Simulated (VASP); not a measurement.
# MgTl (Pm-3m) in VASP: a series of runs

The runs below take MgTl through single point, with r2SCAN.

All numbers are computed with VASP 6.6.1; they aren't measurements. Logs are shortened: lines on timing, memory, paths and dates and some standing lists are left out, and cuts for length are marked.

### 1 The cell of the first run

The structure is cubic, space group Pm-3m (No. 221). The conventional cell has a = 3.631 Å, b = 3.631 Å, c = 3.631 Å, α = 90.00°, β = 90.00°, γ = 90.00°. Mg (site symmetry m-3m) has 8 Tl at 3.14 Å and 6 Mg at 3.63 Å within 4.1 Å. Within 4.1 Å of Tl (site symmetry m-3m) lie 8 Mg at 3.14 Å and 6 Tl at 3.63 Å.

### 2 Single point, r2SCAN

The input, POSCAR:

```
MgTl
1.0
    3.6308506740      0.0000000000      0.0000000000
    0.0000000000      3.6308506740      0.0000000000
    0.0000000000      0.0000000000      3.6308506740
Mg Tl
1 1
Direct
    0.0000000000      0.0000000000      0.0000000000
    0.5000000000      0.5000000000      0.5000000000
```

The input, INCAR.step1:

```
SYSTEM = MgTl
PREC = Accurate
ENCUT = 520
ISMEAR = -1
SIGMA = 0.1
LREAL = .False.
LASPH = .True.
NELM = 100
NBANDS = 14
GGA = PE
ALGO = Normal
EDIFF = 1E-4
LWAVE = .True.
LCHARG = .False.
```

The input, INCAR.step2:

```
SYSTEM = MgTl
PREC = Accurate
ENCUT = 520
EDIFF = 1E-6
ISMEAR = -1
SIGMA = 0.1
LREAL = .False.
LASPH = .True.
NELM = 100
ALGO = Normal
ISIF = 2
LWAVE = .False.
LCHARG = .False.
METAGGA = R2SCAN
LMIXTAU = .True.
NBANDS = 14
ISTART = 1
```

The input, KPOINTS:

```
regular mesh
0
Gamma
  9 9 9
  0 0 0
```

Potentials or basis: VASP PAW PBE potentials, release 64 (Mg, Tl_d).

Run with:

```bash
> cat potpaw_PBE.64/Mg/POTCAR potpaw_PBE.64/Tl_d/POTCAR > POTCAR
> cp INCAR.step1 INCAR
> mpirun -np 1 vasp_std > vasp.out
> cp INCAR.step2 INCAR
> mpirun -np 1 vasp_std > vasp.out
```

OUTCAR:

```text
SYSTEM = MgTl
   PREC = Accurate
   ENCUT = 520
   EDIFF = 1E-6
   ISMEAR = -1
   LREAL = .False.
   LASPH = .True.
   NELM = 100
   ISIF = 2
   METAGGA = R2SCAN
   ISTART = 1

 ion  position               nearest neighbor table
   1  0.000  0.000  0.000-   2 3.14   2 3.14   2 3.14   2 3.14   2 3.14   2 3.14   2 3.14   2 3.14

   2  0.500  0.500  0.500-   1 3.14   1 3.14   1 3.14   1 3.14   1 3.14   1 3.14   1 3.14   1 3.14

  LATTYP: Found a simple cubic cell.
 ALAT       =     3.6308506740

  Lattice vectors:

 A1 = (   3.6308506740,   0.0000000000,   0.0000000000)
 A2 = (   0.0000000000,   3.6308506740,   0.0000000000)
 A3 = (   0.0000000000,   0.0000000000,   3.6308506740)

Analysis of symmetry for initial positions (statically):
=====================================================================
 Subroutine PRICEL returns:
 Original cell was already a primitive cell.

 Routine SETGRP: Setting up the symmetry group for a
 simple cubic supercell.

 Subroutine GETGRP returns: Found 48 space group operations
 (whereof 48 operations were pure point group operations)
 out of a pool of 48 trial point group operations.

The static configuration has the point symmetry O_h .

Analysis of symmetry for dynamics (positions and initial velocities):
=====================================================================
 Subroutine PRICEL returns:
 Original cell was already a primitive cell.

 Routine SETGRP: Setting up the symmetry group for a
 simple cubic supercell.

 Subroutine GETGRP returns: Found 48 space group operations
 (whereof 48 operations were pure point group operations)
 out of a pool of 48 trial point group operations.

The dynamic configuration has the point symmetry O_h .

 Subroutine INISYM returns: Found 48 space group operations
 (whereof 48 operations are pure point group operations),
 and found     1 'primitive' translations

----------------------------------------------------------------------------------------

                                     Primitive cell

  volume of cell :      47.8658

  direct lattice vectors                    reciprocal lattice vectors
     3.630850674  0.000000000  0.000000000     0.275417551  0.000000000  0.000000000
     0.000000000  3.630850674  0.000000000     0.000000000  0.275417551  0.000000000
     0.000000000  0.000000000  3.630850674     0.000000000  0.000000000  0.275417551

  length of vectors
     3.630850674  3.630850674  3.630850674     0.275417551  0.275417551  0.275417551

  position of ions in fractional coordinates (direct lattice)
     0.000000000  0.000000000  0.000000000
     0.500000000  0.500000000  0.500000000

  ion indices of the primitive-cell ions
   primitive index   ion index
                 1           1
                 2           2

----------------------------------------------------------------------------------------

 KPOINTS: regular mesh

Automatic generation of k-mesh.
 Grid dimensions read from file:
 generate k-points for:    9    9    9

 Generating k-lattice:

  Cartesian coordinates                     Fractional coordinates (reciprocal lattice)
     0.030601950  0.000000000  0.000000000     0.111111111  0.000000000  0.000000000
     0.000000000  0.030601950  0.000000000     0.000000000  0.111111111  0.000000000
     0.000000000  0.000000000  0.030601950     0.000000000  0.000000000  0.111111111

  Length of vectors
     0.030601950  0.030601950  0.030601950

  Shift w.r.t. Gamma in fractional coordinates (k-lattice)
     0.000000000  0.000000000  0.000000000

 Subroutine IBZKPT returns following result:
 ===========================================

 Found     35 irreducible k-points:

 Following reciprocal coordinates:
            Coordinates               Weight
  0.000000  0.000000  0.000000      1.000000
  0.111111  0.000000  0.000000      6.000000
  0.222222  0.000000  0.000000      6.000000
  0.333333  0.000000  0.000000      6.000000
  0.444444  0.000000  0.000000      6.000000
  0.111111  0.111111  0.000000     12.000000
[... 16 lines left out ...]
  0.333333  0.333333  0.111111     24.000000
  0.444444  0.333333  0.111111     48.000000
 [... further k-points ...]
   k-points           NKPTS =     35   k-points in BZ     NKDIM =     35   number of bands    NBANDS=     14
   number of dos      NEDOS =    301   number of ions     NIONS =      2
   total plane-waves  NPLWV =  21952
   dimension x,y,z NGX =    28 NGY =   28 NGZ =   28
   dimension x,y,z NGXF=    56 NGYF=   56 NGZF=   56
   ions per type =               1   1
   NGX,Y,Z   is equivalent  to a cutoff of  12.82, 12.82, 12.82 a.u.
   NGXF,Y,Z  is equivalent  to a cutoff of  25.64, 25.64, 25.64 a.u.
 SYSTEM =  MgTl
   PREC   = accura    normal or accurate (medium, high low for compatibility)
   ISTART =      1    job   : 0-new  1-cont  2-samecut
   ICHARG =      0    charge: 1-file 2-atom 10-const
   ISPIN  =      1    spin polarized calculation?
   LNONCOLLINEAR =      F non collinear calculations
   LSORBIT =      F    spin-orbit coupling
   LASPH  =      T    aspherical Exc in radial PAW
   ENCUT  =  520.0 eV  38.22 Ry    6.18 a.u.   6.75  6.75  6.75*2*pi/ulx,y,z
   NELM   =    100;   NELMIN=  2; NELMDL=  0     # of ELM steps
   EDIFF  = 0.1E-05   stopping-criterion for ELM
   LREAL  =      F    real-space projection
   EDIFFG = 0.1E-04   stopping-criterion for IOM
   NSW    =      0    number of steps for IOM
   IBRION =     -1    ionic relax: 0-MD 1-quasi-New 2-CG
   NFREE  =      0    steps in history (QN), initial steepest desc. (CG)
   ISIF   =      2    stress and relaxation
   ISYM   =      2    0-nonsym 1-usesym 2-fastsym
   POTIM  = 0.5000    time-step for ionic-motion
   TEBEG  =    0.0;   TEEND  =   0.0 temperature during run
   PSTRESS=    0.0 pullay stress
   NELECT =      15.0000    total number of electrons
   NUPDOWN=      -1.0000    fix difference up-down
   EMIN   =  10.00;   EMAX   =-10.00  energy-range for DOS
   EFERMI =   0.00;   METHOD = LEGACY
   ISMEAR =    -1;   SIGMA  =   0.10  broadening in eV -4-tet -1-fermi 0-gaus
   EFERMI_NEDOS =   21; number of points for ismear=-14 and -15
   IALGO  =     38    algorithm
   IMIX   =      4    mixing-type and parameters
     AMIX     =   0.40;   BMIX     =  1.00
     AMIX_MAG =   1.60;   BMIX_MAG =  1.00
  volume/ion in A,a.u.               =      23.93       161.51
  Fermi-wavevector in a.u.,A,eV,Ry     =   1.111980  2.101337 16.823589  1.236499
  Thomas-Fermi vector in A             =   2.248549
   LORBIT       =      0    0 simple, 1 ext, 2 COOP (PROOUT), +10 PAW based schemes
   METAGGA = R2SCAN    functional components
   LHFCALC =     F    Hartree Fock is set to
   AEXX    =    0.0000 exact exchange contribution
   IVDW    =     0    specifies the selected vdW correction
   LEPSILON=     F    determine dielectric tensor
   LRPA    =     F    only Hartree local field effects (RPA)
 non-spin polarized calculation
  energy-cutoff  :      520.00
  volume of cell :       47.87
 maximum number of plane-waves:      1310
 NGX is ok and might be reduce to    28
   NGX = 13   NGY = 13   NGZ = 13

 number of electron      14.9999994 magnetization

 Free energy of the ion-electron system (eV)
  ---------------------------------------------------
  ext. energy  EPLUGINS =         0.00000000
  ---------------------------------------------------
  free energy    TOTEN  =       -57.41340112 eV

  energy without entropy =      -57.38950461  energy(sigma->0) =      -57.40145287

 E-fermi :   5.6360     XC(G=0): -10.5262

 val. band max:        5.5710580128   @ k =   0.4444   0.3333   0.3333
 cond. band min:       5.6654612789   @ k =   0.2222   0.2222   0.2222
 fundamental gap:      0.0944032662
 Fermi energy:         5.6359631078

 k-point     1 :       0.0000    0.0000    0.0000
  band No.  band energies     occupation
      1      -6.7206      2.00000
      2      -6.7206      2.00000
      3      -6.3450      2.00000
      4      -6.3450      2.00000
      5      -6.3450      2.00000
      6      -4.5848      2.00000
      7       8.1592      0.00000
      8       8.1592      0.00000
      9       8.1592      0.00000
     10       9.6200      0.00000
     11      11.1168      0.00000
     12      11.1168      0.00000
     13      20.2798      0.00000
     14      20.2798      0.00000

 k-point     2 :       0.1111    0.0000    0.0000
  band No.  band energies     occupation
      1      -6.7160      2.00000
      2      -6.6847      2.00000
      3      -6.3619      2.00000
      4      -6.3619      2.00000
      5      -6.3432      2.00000
      6      -4.4309      2.00000
      7       6.4107      0.00086
      8       8.3332      0.00000
      9       8.3332      0.00000
     10      10.1880      0.00000
     11      11.1864      0.00000
     12      12.6475      0.00000
     13      18.4703      0.00000
     14      18.4703      0.00000

 k-point     3 :       0.2222    0.0000    0.0000
  band No.  band energies     occupation
      1      -6.7045      2.00000
      2      -6.5993      2.00000
      3      -6.4044      2.00000
      4      -6.4044      2.00000
      5      -6.3386      2.00000
      6      -3.9654      2.00000
      7       4.1494      2.00000
      8       8.8341      0.00000
      9       8.8341      0.00000
     10      10.6228      0.00000
     11      11.3856      0.00000
     12      15.5209      0.00000
     13      16.4608      0.00000
     14      16.4608      0.00000

 k-point     4 :       0.3333    0.0000    0.0000
  band No.  band energies     occupation
      1      -6.6913      2.00000
      2      -6.5109      2.00000
      3      -6.4520      2.00000
      4      -6.4520      2.00000
      5      -6.3334      2.00000
      6      -3.2111      2.00000
      7       2.1379      2.00000
      8       9.5866      0.00000
      9       9.5866      0.00000
     10      11.2117      0.00000
     11      11.6704      0.00000
     12      14.7161      0.00000
     13      14.7161      0.00000
     14      15.4285      0.00000

 k-point     5 :       0.4444    0.0000    0.0000
  band No.  band energies     occupation
      1      -6.6826      2.00000
      2      -6.4826      2.00000
      3      -6.4826      2.00000
      4      -6.4573      2.00000
      5      -6.3300      2.00000
      6      -2.3751      2.00000
      7       0.6633      2.00000
      8      10.3451      0.00000
      9      10.3451      0.00000
     10      11.8772      0.00000
     11      11.9140      0.00000
[... 276 lines left out ...]
 k-point    22 :       0.4444    0.2222    0.1111
  band No.  band energies     occupation
      1      -6.5881      2.00000
      2      -6.5676      2.00000
      3      -6.5028      2.00000
      4      -6.4105      2.00000
      5      -6.3362      2.00000
      6      -1.6933      2.00000
      7       1.5171      2.00000
      8       6.4695      0.00048
      9       9.0173      0.00000
     10       9.4817      0.00000
     11      11.5713      0.00000
     12      15.2336      0.00000
     13      15.7624      0.00000
     14      17.0079      0.00000

 k-point    23 :       0.3333    0.3333    0.1111
  band No.  band energies     occupation
      1      -6.6227      2.00000
      2      -6.5437      2.00000
      3      -6.4645      2.00000
      4      -6.4613      2.00000
      5      -6.3024      2.00000
      6      -1.7819      2.00000
      7       3.5989      2.00000
      8       3.7941      2.00000
      9       8.5671      0.00000
     10       9.3716      0.00000
     11      13.3699      0.00000
     12      13.8000      0.00000
     13      15.0295      0.00000
     14      17.6924      0.00000

 k-point    24 :       0.4444    0.3333    0.1111
  band No.  band energies     occupation
      1      -6.6688      2.00000
      2      -6.5291      2.00000
      3      -6.4949      2.00000
      4      -6.4581      2.00000
      5      -6.2333      2.00000
      6      -1.0231      2.00000
      7       2.2721      2.00000
      8       4.4700      1.99998
      9       7.3345      0.00000
     10      10.1903      0.00000
     11      12.2050      0.00000
     12      14.4525      0.00000
     13      15.1591      0.00000
     14      17.0679      0.00000

 [... further k-points ...]

------------------------ aborting loop because EDIFF is reached ----------------------------------------

  FORCE on cell =-STRESS in cart. coord.  units (eV):
  Direction    XX          YY          ZZ          XY          YZ          ZX
  --------------------------------------------------------------------------------------
  -------------------------------------------------------------------------------------
  Total       -0.0778789     -0.0778789     -0.0778789     -0.0000000     -0.0000000      0.0000000
  in kB       -2.6067840     -2.6067840     -2.6067840     -0.0000000     -0.0000000      0.0000000
  external PRESSURE =      -2.6067840 kB  Pullay stress =       0.0000000 kB

 VOLUME and BASIS-vectors are now :
 -----------------------------------------------------------------------------
  energy-cutoff  :      520.00
  volume of cell :       47.87
      direct lattice vectors                 reciprocal lattice vectors
     3.630850674  0.000000000  0.000000000     0.275417551  0.000000000  0.000000000
     0.000000000  3.630850674  0.000000000     0.000000000  0.275417551  0.000000000
     0.000000000  0.000000000  3.630850674     0.000000000  0.000000000  0.275417551

 POSITION                                       TOTAL-FORCE (eV/Angst)
 -----------------------------------------------------------------------------------
      0.00000      0.00000      0.00000         0.000000      0.000000      0.000000
      1.81543      1.81543      1.81543         0.000000      0.000000      0.000000
 -----------------------------------------------------------------------------------
    total drift:                                0.000000      0.000000      0.000000

  FREE ENERGIE OF THE ION-ELECTRON SYSTEM (eV)
  ---------------------------------------------------
  free  energy   TOTEN  =       -57.4134011190 eV

  energy  without entropy=      -57.3895046140  energy(sigma->0) =      -57.40145287
```

Wall time 30 s (1 thread of Intel Xeon 6975P-C (Granite Rapids), shared host); peak memory 0.17 GiB.

What came out:

```
Free energy            : -57.4134 eV
Pressure               : -0.3 GPa
Band gap on the k mesh : zero (an odd number of electrons rules out a gap without spin polarisation)
```

Levels at points of the mesh, in eV from the Fermi level:
| k point | band 3 | band 4 | band 5 | band 6 | band 7 | band 8 | band 9 | band 10 | band 11 | band 12 |
| --- | --- | --- | --- | --- | --- | --- | --- | --- | --- | --- |
| (0.00, 0.00, 0.00) | -11.98 | -11.98 | -11.98 | -10.22 | 2.52 | 2.52 | 2.52 | 3.98 | 5.48 | 5.48 |

Caveat: the PAW data sets were made with another functional, which shifts forces and pressure a little; spin-orbit coupling is left out, which moves the levels of the heavy elements.

### 3 Single point, r2SCAN

The input, POSCAR:

```
MgTl
1.0
    3.6308506700      0.0000000000      0.0000000000
    0.0000000000      3.6308506700      0.0000000000
    0.0000000000      0.0000000000      3.6308506700
Mg Tl
1 1
Direct
    0.0000000000      0.0000000000      0.0000000000
    0.5000000000      0.5000000000      0.5000000000
```

The input, INCAR.step1:

```
PREC     = Accurate       # precision mode
ENCUT    = 520            # plane-wave cutoff, eV
ISMEAR   = -1             # smearing method
SIGMA    = 0.1            # smearing width, eV
LREAL    = False          # projectors in reciprocal space
LASPH    = True           # aspherical terms in the spheres
NELM     = 60             # most SCF steps
NBANDS   = 14             # bands
GGA      = PE             # functional
ALGO     = Normal         # electronic algorithm
EDIFF    = 1E-4           # SCF threshold, eV
LWAVE    = True           # write WAVECAR
LCHARG   = False          # write CHGCAR
```

The input, INCAR.step2:

```
PREC     = Accurate       # precision mode
ENCUT    = 520            # plane-wave cutoff, eV
EDIFF    = 1E-7           # SCF threshold, eV
ISMEAR   = -1             # smearing method
SIGMA    = 0.1            # smearing width, eV
LREAL    = False          # projectors in reciprocal space
LASPH    = True           # aspherical terms in the spheres
NELM     = 60             # most SCF steps
ALGO     = Normal         # electronic algorithm
ISIF     = 2              # what is computed and relaxed
LWAVE    = False          # write WAVECAR
LCHARG   = False          # write CHGCAR
METAGGA  = R2SCAN         # meta-GGA
LMIXTAU  = True         
NBANDS   = 14             # bands
ISTART   = 1
```

The input, KPOINTS:

```
regular mesh
0
Gamma
  9 9 9
```

Potentials or basis: VASP PAW PBE potentials, release 64 (Mg, Tl_d).

Run with:

```bash
> cat potpaw_PBE.64/Mg/POTCAR potpaw_PBE.64/Tl_d/POTCAR > POTCAR
> cp INCAR.step1 INCAR
> mpirun -np 1 vasp_std > vasp.out
> cp INCAR.step2 INCAR
> mpirun -np 1 vasp_std > vasp.out
```

It took 32 s on 1 thread of Intel Xeon 6975P-C (Granite Rapids), shared host; peak memory 0.17 GiB.

It converged, with:

```yaml
Free_energy: -57.4134 eV
Pressure: -0.3 GPa
Band_gap_on_the_k_mesh: zero (an odd number of electrons rules out a gap without spin polarisation)
```

Levels at points of the mesh, in eV from the Fermi level:
```csv
k point,band 3,band 4,band 5,band 6,band 7,band 8,band 9,band 10,band 11,band 12
"(0.00, 0.00, 0.00)",-11.98,-11.98,-11.98,-10.22,2.52,2.52,2.52,3.98,5.48,5.48
```

Caveat: the PAW data sets were made with another functional, which shifts forces and pressure a little; spin-orbit coupling is left out, which moves the levels of the heavy elements.

### 4 Single point, r2SCAN

This run uses another cell than the first one, of 24.41 Å³/atom.

The input, POSCAR:

```
MgTl
1.0
    3.6548967400      0.0000000000      0.0000000000
    0.0000000000      3.6548967400      0.0000000000
    0.0000000000      0.0000000000      3.6548967400
Mg Tl
1 1
Direct
    0.0000000000      0.0000000000      0.0000000000
    0.5000000000      0.5000000000      0.5000000000
```

The input, INCAR.step1:

```
SYSTEM = MgTl
PREC     = Accurate       ! precision mode
ENCUT    = 520            ! plane-wave cutoff, eV
ISMEAR   = -1             ! smearing method
SIGMA    = 0.1            ! smearing width, eV
LREAL    = .False.        ! projectors in reciprocal space
LASPH    = .True.         ! aspherical terms in the spheres
NELM     = 80             ! most SCF steps
NBANDS   = 14             ! bands
GGA      = PE             ! functional
ALGO     = Normal         ! electronic algorithm
EDIFF    = 1E-4           ! SCF threshold, eV
LWAVE    = .True.         ! write WAVECAR
LCHARG   = .False.        ! write CHGCAR
```

The input, INCAR.step2:

```
SYSTEM = MgTl
PREC     = Accurate       ! precision mode
ENCUT    = 520            ! plane-wave cutoff, eV
EDIFF    = 1E-6           ! SCF threshold, eV
ISMEAR   = -1             ! smearing method
SIGMA    = 0.1            ! smearing width, eV
LREAL    = .False.        ! projectors in reciprocal space
LASPH    = .True.         ! aspherical terms in the spheres
NELM     = 80             ! most SCF steps
ALGO     = Normal         ! electronic algorithm
ISIF     = 2              ! what is computed and relaxed
LWAVE    = .False.        ! write WAVECAR
LCHARG   = .True.         ! write CHGCAR
METAGGA  = R2SCAN         ! meta-GGA
LMIXTAU  = .True.       
LELF     = .True.         ! ELF
LVHAR    = .True.       
NBANDS   = 14             ! bands
ISTART   = 1
```

The input, KPOINTS:

```
regular mesh
0
Gamma
  9 9 9
  0 0 0
```

Run with:

```bash
> cat potpaw_PBE.64/Mg/POTCAR potpaw_PBE.64/Tl_d/POTCAR > POTCAR
> cp INCAR.step1 INCAR
> mpirun -np 1 vasp_std > vasp.out
> cp INCAR.step2 INCAR
> mpirun -np 1 vasp_std > vasp.out
```

Run time: 32 s. Hardware: 1 thread of Intel Xeon 6975P-C (Granite Rapids), shared host; peak memory 0.17 GiB.

Results (log left out):

```
Free energy            : -57.4098 eV
Pressure               : -1.0 GPa
Band gap on the k mesh : zero (an odd number of electrons rules out a gap without spin polarisation)
```

Levels at points of the mesh, in eV from the Fermi level:
| k point | band 4 | band 5 | band 6 | band 7 | band 8 | band 9 | band 10 | band 11 |
| --- | --- | --- | --- | --- | --- | --- | --- | --- |
| (0.00, 0.00, 0.00) | -11.95 | -11.95 | -10.09 | 2.50 | 2.50 | 2.50 | 3.81 | 5.45 |

Caveat: the PAW data sets were made with another functional, which shifts forces and pressure a little; spin-orbit coupling is left out, which moves the levels of the heavy elements.

The gap in the log of VASP goes by the Fermi energy; the results here count the filled bands.